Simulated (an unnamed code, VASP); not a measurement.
**GaP in two plane-wave programs**

Aim: how closely do two programs agree when they are given the same cell, functional and k mesh? The structure shown is the end of the unnamed-code relaxation below.

Method: plane waves, with VASP 6.6.1 beside it; PBE, in the unnamed code.

### 1. Starting point

The structure is orthorhombic, space group Imm2 (No. 44). Conventional cell: a = 3.738 Å, b = 3.898 Å, c = 5.596 Å, α = 90.00°, β = 90.00°, γ = 90.00°. Nearest to P lie 4 Ga at 2.35 to 2.38 Å. Nearest to Ga lie 4 P at 2.35 to 2.38 Å. Farther neighbours are not listed.

### 2. The unnamed code: relaxation, PBE

The unnamed code runs on its PAW soft_1 files.

This run makes the geometry at which the two programs are then compared.

The input, input.yaml:

```yaml
crystal:
  lattice:
    - [-0.0560939003, 2.6992234384, 2.7868600293]
    - [2.6992234384, -0.0560939003, 2.7868600293]
    - [2.643129538, 2.643129538, 0.0]
  atoms:
    - { symbol: P, position: [0.7479127306, 0.7479127306, 0.7520872694] }
    - { symbol: Ga, position: [0.0020872694, 0.0020872694, -0.0020872694] }
  conventional_axes: [[0, 0, 1], [1, -1, 0], [1, 1, -1]]
kpoints:
  mp_grid: { grid: [12, 12, 12] }
hamiltonian:
  xc: pbe
  pseudopotentials: { kind: paw, paw: { folder: soft_1 } }
scf:
  occupations: { method: fixed }
output:
  forces: true
  stress: true
  eigenvalues: true
relax:
  adjacent_minimum: "off"
  f_tol: 0.001
  max_steps: 60
  cell: { stress_tol: 0.01, fix: [a, angles] }
```

The run is started by

```console
$ dft run input.yaml --threads 4 --pin off --max-ram 10240MiB --backend cpu --events-out ev --progress --plain --runs-dir out
```

Numbers of over 12 decimals in the logs are rounded to 6 here.

The log of the run:

```text
Engine: dft, aarch64-unknown-linux-gnu
Pseudopotentials: kind: paw
Pseudopotential: P, paw, valence charge 5, recommended cutoff 420 eV (normal), soft_1/P.paw
Pseudopotential: Ga, paw, valence charge 13, recommended cutoff 420 eV (normal), soft_1/Ga.paw
Functional definition: PBE
  parameter kappa = 0.804
  parameter beta = 0.066725
  exchange = pbe_x(kappa = kappa, mu = beta*pi^2/3)
  correlation = pbe_c(beta = beta)
Crystal: 2 atoms, lattice volume = 40.592 Å³
Basis set: ecut = 420 eV, 809 PW (Γ), exchange–correlation on 54×54×50 points (8 copies of the dense FFT grid, shifted against one another)
Bands: 13, of which v1, the nominal top of the filled ones, is band 9 counted from 1 (8 counted from 0)
Symmetry: 4 space group operations
Space group: Imm2 (ITA 44), of the structure as read, at distance tolerance 3.4e-5 Å
k-points: 280 of 1728 (time reversal used)
Non-local potential: P, projectors of the file, l = 0: 2, l = 1: 2, l = 2: 1
Non-local potential: Ga, projectors of the file, l = 0: 2, l = 1: 2, l = 2: 3, l = 3: 1
PAW form: soft (Blöchl's): semilocal exchange-correlation on the pseudo side does not see the compensation charge
PAW one-centre angular grid: P, 110 points (default); XC on 64 Gauss nodes
PAW one-centre angular grid: Ga, 590 points (default); XC on 64 Gauss nodes
Initial density: superposition of atomic densities (chi_scale 0.1, normalization cell, long waves kept (reshape's long-wave potential 0.00 eV rms))
Initial wavefunctions: pseudopotential atomic-orbital guess
Functional: x = pbe(κ = 0.804, μ = 0.219515), c = pbe(β = 0.066725)
SCF iter   1: F=—  HF=-4539.684040 eV  |F-HF|=—  |Δ(HF+E_count)|=         —  Δρ=4.63e-2  dr2=7.04e-1  ethr=3.10e-3  ⟨swp⟩=5.0  Hψ=19617  notcnv=0  defer=549
preconditioner: auto → none  [insulator: Δε(μ)=1.561 eV  Ē_g=15.322 eV  n_scr=14 (ndim 8)  ℏωp=24.7 eV  f_vac=0.000  ε∞_Penn≈3.6]
SCF iter   2: F=—  HF=-4539.541628 eV  |F-HF|=—  |Δ(HF+E_count)|=   1.42e-1  Δρ=2.16e-2  dr2=1.02e-1  ethr=3.10e-3  ⟨swp⟩=2.1  Hψ=6812  notcnv=0  defer=512
SCF iter   3: F=—  HF=-4539.538266 eV  |F-HF|=—  |Δ(HF+E_count)|=   3.36e-3  Δρ=5.66e-3  dr2=1.23e-2  ethr=5.65e-4  ⟨swp⟩=3.0  Hψ=6728  notcnv=0  defer=552
SCF iter   4: F=—  HF=-4539.535144 eV  |F-HF|=—  |Δ(HF+E_count)|=   3.12e-3  Δρ=2.22e-3  dr2=8.18e-4  ethr=6.84e-5  ⟨swp⟩=2.4  Hψ=6844  notcnv=0  defer=557
SCF iter   5: F=—  HF=-4539.534734 eV  |F-HF|=—  |Δ(HF+E_count)|=   4.10e-4  Δρ=4.44e-4  dr2=3.27e-5  ethr=4.55e-6  ⟨swp⟩=2.0  Hψ=6721  notcnv=0  defer=560
SCF iter   6: F=—  HF=-4539.534753 eV  |F-HF|=—  |Δ(HF+E_count)|=   1.86e-5  Δρ=4.13e-5  dr2=4.29e-7  ethr=1.82e-7  ⟨swp⟩=2.2  Hψ=4908  notcnv=0  defer=334
SCF iter   7: F=-4539.534753 eV  HF=-4539.534753 eV  |F-HF|=1.73e-8  |Δ(HF+E_count)|=   2.93e-7  Δρ=8.14e-6  dr2=2.20e-8  ethr=5.56e-10  ⟨swp⟩=8.8  Hψ=23937  notcnv=0
SCF 1 converged in 7 iterations: F = -4539.534753 eV  dr2 = 2.20e-8
  greatest PAW one-centre occupation: 0.994 electrons in one spin orbital (limit 2), on the Ga atom at site 1 (counted from 0), in its partial waves of l = 2
relax step   1: F+E_penalty+E_count = -4539.53475324 eV  Δ(F+E_penalty+E_count) = +0.000e0 eV  max|allowed force component| = 8.737e-2 eV/Å  Δτ_max = 0.0000 Å  P = +2.320 GPa  Ω = 40.592 Å³  fix = [a, alpha, beta, gamma]  reactions: a +6.310 GPa  (7 SCF iters, dr2 threshold 1.00e-7 eV, accepted)
[...]
relax step   2: F+E_penalty+E_count = -4539.53531566 eV  Δ(F+E_penalty+E_count) = -5.624e-4 eV  max|allowed force component| = 3.638e-2 eV/Å  Δτ_max = 0.0025 Å  P = +2.013 GPa  Ω = 40.725 Å³  energy of the carried Pulay correction = -2.288e-5 eV  fix = [a, alpha, beta, gamma]  reactions: a +5.947 GPa  (4 SCF iters, dr2 threshold 2.00e-7 eV, accepted)
[...]
relax step   3: F+E_penalty+E_count = -4539.53539282 eV  Δ(F+E_penalty+E_count) = -7.716e-5 eV  max|allowed force component| = 6.571e-4 eV/Å  Δτ_max = 0.0017 Å  P = +1.921 GPa  Ω = 40.762 Å³  energy of the carried Pulay correction = -2.916e-5 eV  fix = [a, alpha, beta, gamma]  reactions: a +5.771 GPa  (3 SCF iters, dr2 threshold 8.27e-8 eV, accepted)
[...]
relax step   4: F+E_penalty+E_count = -4539.53542007 eV  Δ(F+E_penalty+E_count) = -2.726e-5 eV  max|allowed force component| = 7.773e-4 eV/Å  Δτ_max = 0.0000 Å  P = +1.921 GPa  Ω = 40.762 Å³  fix = [a, alpha, beta, gamma]  reactions: a +5.771 GPa  stress off target by 6.48e-3 GPa on what of the cell is left free  SCF on the basis re-selected at this cell (its energy is not comparable with the rows above)  (7 SCF iters)
basis re-selected at this cell: Δ(F+E_penalty+E_count) = -2.726e-5 eV, ΔP = +0.000 GPa vs the last step (what re-selecting the basis moved, of the pressure what is left beyond the Pulay correction that the steps carried, after the strain that the cell walked since its last selection, with what the two solves' SCF thresholds leave and, on support functions, any second-order correction that the steps lacked; it is no m [...]
SCF converged after 7 iterations
Free energy (F): -4539.535420 eV
Harris-Foulkes:  -4539.535420 eV  (|F-HF|=1.82e-12)
Internal energy: -4539.535420 eV  (E = F + TS)
E sigma→0 (E₀):  -4539.535420 eV
Fermi energy:    7.239707 eV
--- Per-component energies (eV) ---
  E_band       = -59.679426
  E_kinetic    = 180.606613
  E_local      = -1680.096301  (includes V_loc(G=0)·N_el)
  E_nonlocal   = -60.135966
  E_hartree    = 1016.332637
  E_xc         = -136.255005
  E_vxc        = -117.046672  (∫ρ·V_xc dr)
  E_paw        = -2550.214257  (= ΣΔE_a)
  E_vpaw       = -415.672155  (= ΣTr[D̂ρ^β])
  E_aug_tail   = -0.000220  (compensation charges beyond the density's cutoff)
  E_ewald      = -1309.772920
  E_smearing   = -0.000000  (= −TS)
  E_closure    = 0.000000  (closes the sum)
  Σ components = -4539.535420   (vs F -4539.535420, Δ=0.00e0)
--- Forces (eV/Å), atoms counted from 1 ---
  atom   1  P     -0.00000000    -0.00000000    -0.00077730
  atom   2  Ga     0.00000000     0.00000000     0.00077729
  max |Σ_I F_I| component: 9.57e-9 eV/Å
--- Stress (GPa, compression-positive) ---
        2.882078       2.888554      -0.000000
        2.888554       2.882078      -0.000000
       -0.000000      -0.000000      -0.000922
  P = ⅓ Tr σ = 1.9211 GPa (19.211 kbar)
--- Band table (eV; the first three rows and the last of 280) ---
  k-point 0: bands = [... 5 lower, -5.4508, 6.8285, 6.8869, 7.2397, 8.6786, 10.6143, 11.0090, 11.1193]
  k-point 1: bands = [... 5 lower, -5.3576, 6.1755, 6.7834, 6.8818, 9.1115, 10.7962, 11.1123, 11.3731]
  k-point 2: bands = [... 5 lower, -5.0843, 4.7376, 6.5411, 6.5546, 9.2067, 11.2199, 11.3982, 12.2500]
  k-point 279: bands = [... 5 lower, -2.6278, 0.1132, 4.2453, 4.7662, 8.5734, 9.3075, 17.4628, 17.6075]
--- Relaxed structure (3 steps of the walk, 3 accepted, 1 SCFs on fresh bases) ---
  F+E_penalty+E_count = -4539.53542007 eV   max|allowed force component| = 7.773e-4 eV/Å   (the final SCF, on the basis selected at the relaxed cell)
  cell:  # Å, volume = 40.7621 Å³
    - [-0.056484, 2.699614, 2.797778]
    - [2.699614, -0.056484, 2.797778]
    - [2.643129538, 2.643129538, -4.742129454241934e-11]
  atoms:
    - { symbol: P, position: [0.747170, 0.747170, 0.752830] }
    - { symbol: Ga, position: [0.00283023, 0.00283023, -0.00283023] }
```

Elapsed: 17 s, on 4 threads of Arm Neoverse V1, shared host; peak memory 0.49 GiB.

Reading the cycles: dr2 is the Hartree energy of the density residual (eV), the measure of convergence; HF is the Harris–Foulkes estimate of the energy, which meets the free energy F at convergence.

### 3. VASP: single point, PBE, pair 1

The same cell, functional and mesh now go to VASP, with its own data sets.

Lines of VASP's logs that name or quote its potential files are left out.

The input, INCAR:

```
SYSTEM = GaP
PREC = Accurate
ENCUT = 500
EDIFF = 1E-06
NELM = 120
ISMEAR = 0
SIGMA = 0.01
LREAL = .FALSE.
ALGO = Normal
GGA = PE
NBANDS = 15
LORBIT = 11
LWAVE = .FALSE.
LCHARG = .FALSE.
ISIF = 2
LASPH = .TRUE.
GGA_COMPAT = .FALSE.
EFERMI = MIDGAP
KPAR = 2
```

The input, POSCAR:

```
GaP
1.0
   -0.0564842417      2.6996137797      2.7977779238
    2.6996137797     -0.0564842417      2.7977779238
    2.6431295380      2.6431295380      0.0000000000
P Ga
1 1
Direct
    0.7471697674      0.7471697674      0.7528302326
    0.0028302326      0.0028302326      0.9971697674
```

The input, KPOINTS:

```
Automatic mesh
0
Gamma
12 12 12
0 0 0
```

The projector-augmented-wave data sets are P and Ga_d (PBE family, release 64).

The run is started by

```console
$ mpirun -np 2 vasp_std
```

The log of the run:

```text
[banner, memory and clock lines left out]
running    2 mpi-ranks, on    1 nodes
 distrk:  each k-point on    1 cores,    2 groups
 distr:  one band on    1 cores,    1 groups

 POSCAR found type information on POSCAR P Ga
 POSCAR found :  2 types and       2 ions
 LDA part: xc-table for (Slater+PW92), standard interpolation
 POSCAR, INCAR and KPOINTS ok, starting setup
 FFT: planning ... GRIDC
 FFT: planning ... GRID_SOFT
 FFT: planning ... GRID
 WAVECAR not read
 entering main loop
       N       E                     dE             d eps       ncg     rms          rms(c)
DAV:   1     0.792370268178E+02    0.79237E+02   -0.89131E+03  8670   0.168E+03
DAV:   2    -0.320136272414E+01   -0.82438E+02   -0.78887E+02  9541   0.313E+02
DAV:   3    -0.926686287673E+01   -0.60655E+01   -0.60421E+01 10535   0.681E+01
DAV:   4    -0.936640165857E+01   -0.99539E-01   -0.99499E-01 10585   0.945E+00
DAV:   5    -0.936830761970E+01   -0.19060E-02   -0.19059E-02 10860   0.113E+00    0.422E+00
DAV:   6    -0.912453355805E+01    0.24377E+00   -0.40378E-01 13089   0.111E+01    0.278E+00
DAV:   7    -0.909766676485E+01    0.26867E-01   -0.99625E-02 10908   0.220E+00    0.111E+00
DAV:   8    -0.909795315794E+01   -0.28639E-03   -0.13919E-02 10594   0.149E+00    0.188E-01
DAV:   9    -0.909834521467E+01   -0.39206E-03   -0.13878E-03 10821   0.545E-01    0.848E-02
DAV:  10    -0.909841122357E+01   -0.66009E-04   -0.11596E-04 13339   0.115E-01    0.398E-02
DAV:  11    -0.909848063734E+01   -0.69414E-04   -0.90730E-05  9793   0.841E-02    0.492E-03
DAV:  12    -0.909848051398E+01    0.12336E-06   -0.38079E-06 10612   0.269E-02
   1 F= -.90984805E+01 E0= -.90984805E+01  d E =0.000000E+00
```

From OUTCAR (step 3):

```text
ion  position               nearest neighbor table
   1  0.747  0.747  0.753-   2 2.35   2 2.35   2 2.38   2 2.38
   2  0.003  0.003  0.997-   1 2.35   1 2.35   1 2.38   1 2.38

  LATTYP: Found a body centered orthorhombic cell.
 ALAT       =     3.7379496397
 B/A-ratio  =     1.0427404264
 C/A-ratio  =     1.4969585968

 Subroutine GETGRP returns: Found  4 space group operations
 (whereof  4 operations were pure point group operations)

The static configuration has the point symmetry C_2v.

 Found    280 irreducible k-points:

   k-points           NKPTS =    280   k-points in BZ     NKDIM =    280   number of bands    NBANDS=     15

   dimension x,y,z NGX =    28 NGY =   28 NGZ =   28
   dimension x,y,z NGXF=    56 NGYF=   56 NGZF=   56

   ENCUT  =  500.0 eV  36.75 Ry    6.06 a.u.   7.09  7.09  6.82*2*pi/ulx,y,z

   NELECT =      18.0000    total number of electrons

 k-points in reciprocal lattice and weights: Automatic mesh
   0.00000000  0.00000000  0.00000000       0.001
   0.08333333  0.00000000  0.00000000       0.002
   0.16666667  0.00000000  0.00000000       0.002
   0.25000000  0.00000000  0.00000000       0.002
   0.33333333  0.00000000  0.00000000       0.002
   0.41666667  0.00000000  0.00000000       0.002
   0.50000000  0.00000000  0.00000000       0.001
   0.08333333  0.08333333  0.00000000       0.001
   0.16666667  0.08333333  0.00000000       0.002
[...]
0.25000000  0.25000000  0.50000000       0.001
  -0.25000000  0.25000000  0.50000000       0.001

 average (electrostatic) potential at core
       1 -83.4691       2 -65.4501

 E-fermi :   5.4288

 k-point     1 :       0.0000    0.0000    0.0000
  band No.  band energies     occupation
    ...
      5      -9.8598      2.00000
      6      -7.8547      2.00000
      7       4.4255      2.00000
      8       4.4828      2.00000
      9       4.8363      2.00000
     10       6.2712      0.00000
     11       8.2139      0.00000
     12       8.6098      0.00000
     13       8.7184      0.00000
     14      13.3582      0.00000
    ...

 k-point     2 :       0.0833    0.0000    0.0000
  band No.  band energies     occupation
    ...
      5      -9.8597      2.00000
      6      -7.7681      2.00000
      7       3.5410      2.00000
      8       4.3387      2.00000
      9       4.7377      2.00000
     10       6.8549      0.00000
     11       8.4498      0.00000
     12       8.7098      0.00000
     13       8.8766      0.00000
     14      13.6123      0.00000
    ...

 k-point     3 :       0.1667    0.0000    0.0000
  band No.  band energies     occupation
    ...
      5      -9.8593      2.00000
      6      -7.5146      2.00000
      7       2.0617      2.00000
      8       4.0844      2.00000
      9       4.5022      2.00000
     10       7.0528      0.00000
     11       9.0148      0.00000
     12       9.2397      0.00000
     13       9.4309      0.00000
     14      13.2781      0.00000
    ...

  Total        0.7142745      0.7142745     -0.0213775      0.7328865      0.0000000      0.0000000
  in kB       28.0749772     28.0749772     -0.8402540     28.8065326      0.0000000      0.0000000
  external PRESSURE =      18.4365668 kB  Pullay stress =       0.0000000 kB

  energy-cutoff  :      500.00
  volume of cell :       40.76
      direct lattice vectors                 reciprocal lattice vectors
    -0.056484242  2.699613780  2.797777924    -0.181415899  0.181415899  0.178713255
     2.699613780 -0.056484242  2.797777924     0.181415899 -0.181415899  0.178713255
     2.643129538  2.643129538  0.000000000     0.189169692  0.189169692 -0.178713255

 POSITION                                       TOTAL-FORCE (eV/Angst)
 -----------------------------------------------------------------------------------
      3.96469      3.96469      4.18083        -0.000000     -0.000000      0.001998
      2.64313      2.64313      0.01584         0.000000      0.000000     -0.001998
 -----------------------------------------------------------------------------------
    total drift:                                0.000001      0.000001      0.000561

  FREE ENERGIE OF THE ION-ELECTRON SYSTEM (eV)
  ---------------------------------------------------
  free  energy   TOTEN  =        -9.0984805140 eV

  energy  without entropy=       -9.0984805140  energy(sigma->0) =       -9.09848051

 total charge
# of ion       s       p       d       tot
------------------------------------------
    1        1.022   1.519   0.000   2.541
    2        0.861   0.838  10.011  11.711
--------------------------------------------------
tot          1.883   2.357  10.011  14.251

[... 3 further parts left out ...]
```

The run ends at a pressure of 1.84 GPa, with forces up to 0.0020 eV/Å.

### 4. Side by side

Known differences besides the potentials themselves: fixed occupations in the unnamed code, narrow Gaussian smearing in VASP; the cutoff is 420 eV in the unnamed code and 500 eV in VASP; the unnamed code's pressure holds a Pulay correction, VASP's none. Total energies have different zeros and are not compared.

Both answers:

```csv
quantity,unnamed code,VASP,difference
pressure (GPa),1.92,1.84,+0.08
gap on the k mesh (eV),1.189,1.185,+0.004
```

The largest component of a force difference here is 3 meV/Å. A gap on the mesh is an upper bound, since the band edges may lie between its points.

### 5. The unnamed code: relaxation, PBE

This run makes the geometry at which the two programs are then compared. The cell compared in this pair holds 41.01 Å³, against 40.76 Å³ for the pair before.

The structure compared here is the end of the unnamed-code relaxation.

input.yaml, the sections that differ from step 2:

```yaml
crystal:
  lattice:
    - [-0.0419712998, 2.7126334373, 2.7758274099]
    - [2.7126334373, -0.0419712998, 2.7758274099]
    - [2.6706621374, 2.6706621374, 0.0]
  atoms:
    - { symbol: P, position: [0.7486228506, 0.7486228506, 0.7513771494] }
    - { symbol: Ga, position: [0.0013771494, 0.0013771494, -0.0013771494] }
  conventional_axes: [[0, 0, 1], [1, -1, 0], [1, 1, -1]]
# kpoints, hamiltonian, scf, output, relax: as in step 2
```

The run is started by

```console
$ dft run input.yaml --threads 4 --pin off --max-ram 10240MiB --backend cpu --events-out ev --progress --plain --runs-dir out
```

The log of the run:

```text
[...]
Crystal: 2 atoms, lattice volume = 40.841 Å³
Basis set: ecut = 420 eV, 813 PW (Γ), exchange–correlation on 54×54×54 points (8 copies of the dense FFT grid, shifted against one another)
Bands: 13, of which v1, the nominal top of the filled ones, is band 9 counted from 1 (8 counted from 0)
Symmetry: 4 space group operations
[...]
k-points: 280 of 1728 (time reversal used)
[...]
k-point 279: bands = [... 5 lower, -2.6598, 0.1031, 4.2108, 4.5915, 8.5427, 9.0946, 17.3489, 17.4645]
--- Relaxed structure (3 steps of the walk, 3 accepted, 1 SCFs on fresh bases) ---
[...]
cell:  # Å, volume = 41.0143 Å³
    - [-0.042328, 2.712990, 2.786860]
    - [2.712990, -0.042328, 2.786860]
    - [2.670662, 2.670662, -4.8105883362069e-11]
  atoms:
    - { symbol: P, position: [0.747913, 0.747913, 0.752087] }
    - { symbol: Ga, position: [0.00208727, 0.00208727, -0.00208727] }
[key lines of the parts left out:]
SCF converged after 7 iterations
Free energy (F): -4539.548630 eV
Fermi energy:    7.090110 eV
P = ⅓ Tr σ = 1.4075 GPa (14.075 kbar)
```

Elapsed: 17 s, on 4 threads of Arm Neoverse V1, shared host; peak memory 0.5 GiB.

For the gap on the k-mesh, step 4 gave 1.19; this run, with cell volume +0.6 %, gives 1.30.

### 6. VASP: single point, PBE, pair 2

The same cell, functional and mesh now go to VASP, with its own data sets.

INCAR is that of step 3.

The input, POSCAR:

```
GaP
1.0
   -0.0423276006      2.7129897381      2.7868600293
    2.7129897381     -0.0423276006      2.7868600293
    2.6706621374      2.6706621374      0.0000000000
P Ga
1 1
Direct
    0.7479127306      0.7479127306      0.7520872694
    0.0020872694      0.0020872694      0.9979127306
```

KPOINTS is that of step 3.

The run is started by

```console
$ mpirun -np 2 vasp_std
```

The log of the run:

```text
[... set-up lines as in an earlier step ...]
 entering main loop
       N       E                     dE             d eps       ncg     rms          rms(c)
DAV:   1     0.797061449103E+02    0.79706E+02   -0.89333E+03  8638   0.168E+03
DAV:   2    -0.315809023374E+01   -0.82864E+02   -0.79093E+02  9422   0.313E+02
DAV:   3    -0.927371873147E+01   -0.61156E+01   -0.60917E+01 10549   0.678E+01
DAV:   4    -0.937625827748E+01   -0.10254E+00   -0.10249E+00 10744   0.953E+00
[...]
DAV:  10    -0.911156615440E+01   -0.67376E-04   -0.11498E-04 13269   0.113E-01    0.408E-02
DAV:  11    -0.911163691073E+01   -0.70756E-04   -0.95257E-05  9821   0.854E-02    0.488E-03
DAV:  12    -0.911163666550E+01    0.24523E-06   -0.35662E-06 10563   0.262E-02
   1 F= -.91116367E+01 E0= -.91116367E+01  d E =0.000000E+00
```

(Continued in part 2 of 2.)

[Lines on the potential files, build, host, timing and source positions are cut from VASP's logs without a mark.]

[Logs are printed without paths, hosts, clocks, repeated set-up lines and the standing remarks that a program may print on its own settings, such as how far it seeks lower states.]

[Hosts, paths, dates, database ids (printed as entryN), source tags and the programs' standing remarks are cut or masked in the printed files.]

[VASP runs that did not converge can be left out without a line of their own.]
